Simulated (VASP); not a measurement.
Write the native input for VASP 6.6.1 that does the following.

```yaml
Task: single point
Functional: PBE
Potentials_or_basis: VASP PAW PBE potentials, release 64 (Cu, Ni, Au)
Cutoff: 520 eV
k_mesh: 6 × 6 × 2
Occupations: gaussian, width 0.1 eV
Spin: no spin polarisation
Dipole_correction: no
Further_INCAR_settings: ALGO = Fast; EDIFF = 1e-07; NBANDS = 23
```

The structure of CuNiAu lies in POSCAR:

```
CuNiAu
1.0
    2.7458229106      0.0000000000      0.0000000000
   -1.3729114553      2.3779523948      0.0000000000
    0.0000000000      0.0000000000      6.3409791168
Cu Ni Au
1 1 1
Direct
    0.0000000000      0.0000000000      0.3509230000
    0.6666666667      0.3333333333      0.6512210000
    0.3333333333      0.6666666667      0.9978560000
```

The cell comes from a database or a generator and needn't be the stable form of this composition.

The input as run:

INCAR

```
SYSTEM = CuNiAu
PREC = Accurate
ENCUT = 520
EDIFF = 1E-7
ISMEAR = 0
SIGMA = 0.1
LREAL = .FALSE.
LASPH = .TRUE.
NELM = 80
ALGO = Fast
ISIF = 2
LWAVE = .FALSE.
LCHARG = .FALSE.
GGA = PE
NBANDS = 23
```

KPOINTS

```
Automatic mesh
0
G
  6 6 2
  0 0 0
```

Potentials or basis: VASP PAW PBE potentials, release 64 (Cu, Ni, Au).

The run is started by

```bash
$ cat potpaw_PBE.64/Cu/POTCAR potpaw_PBE.64/Ni/POTCAR potpaw_PBE.64/Au/POTCAR > POTCAR
$ mpirun -np 1 vasp_std > vasp.out
```

Results of the run:

The pressure is 0.7 GPa, the largest force is 0.062 eV/Å and the band gap on the k mesh is none (metal or under the smearing width).

Caveat: the k mesh is coarse (spacing up to 0.50 Å⁻¹), so the values aren't converged.

Wall time 14 s on 1 thread of Intel(R) Xeon(R) Platinum 8488C (Sapphire Rapids), with other jobs on the host, peak memory 0.15 GiB.
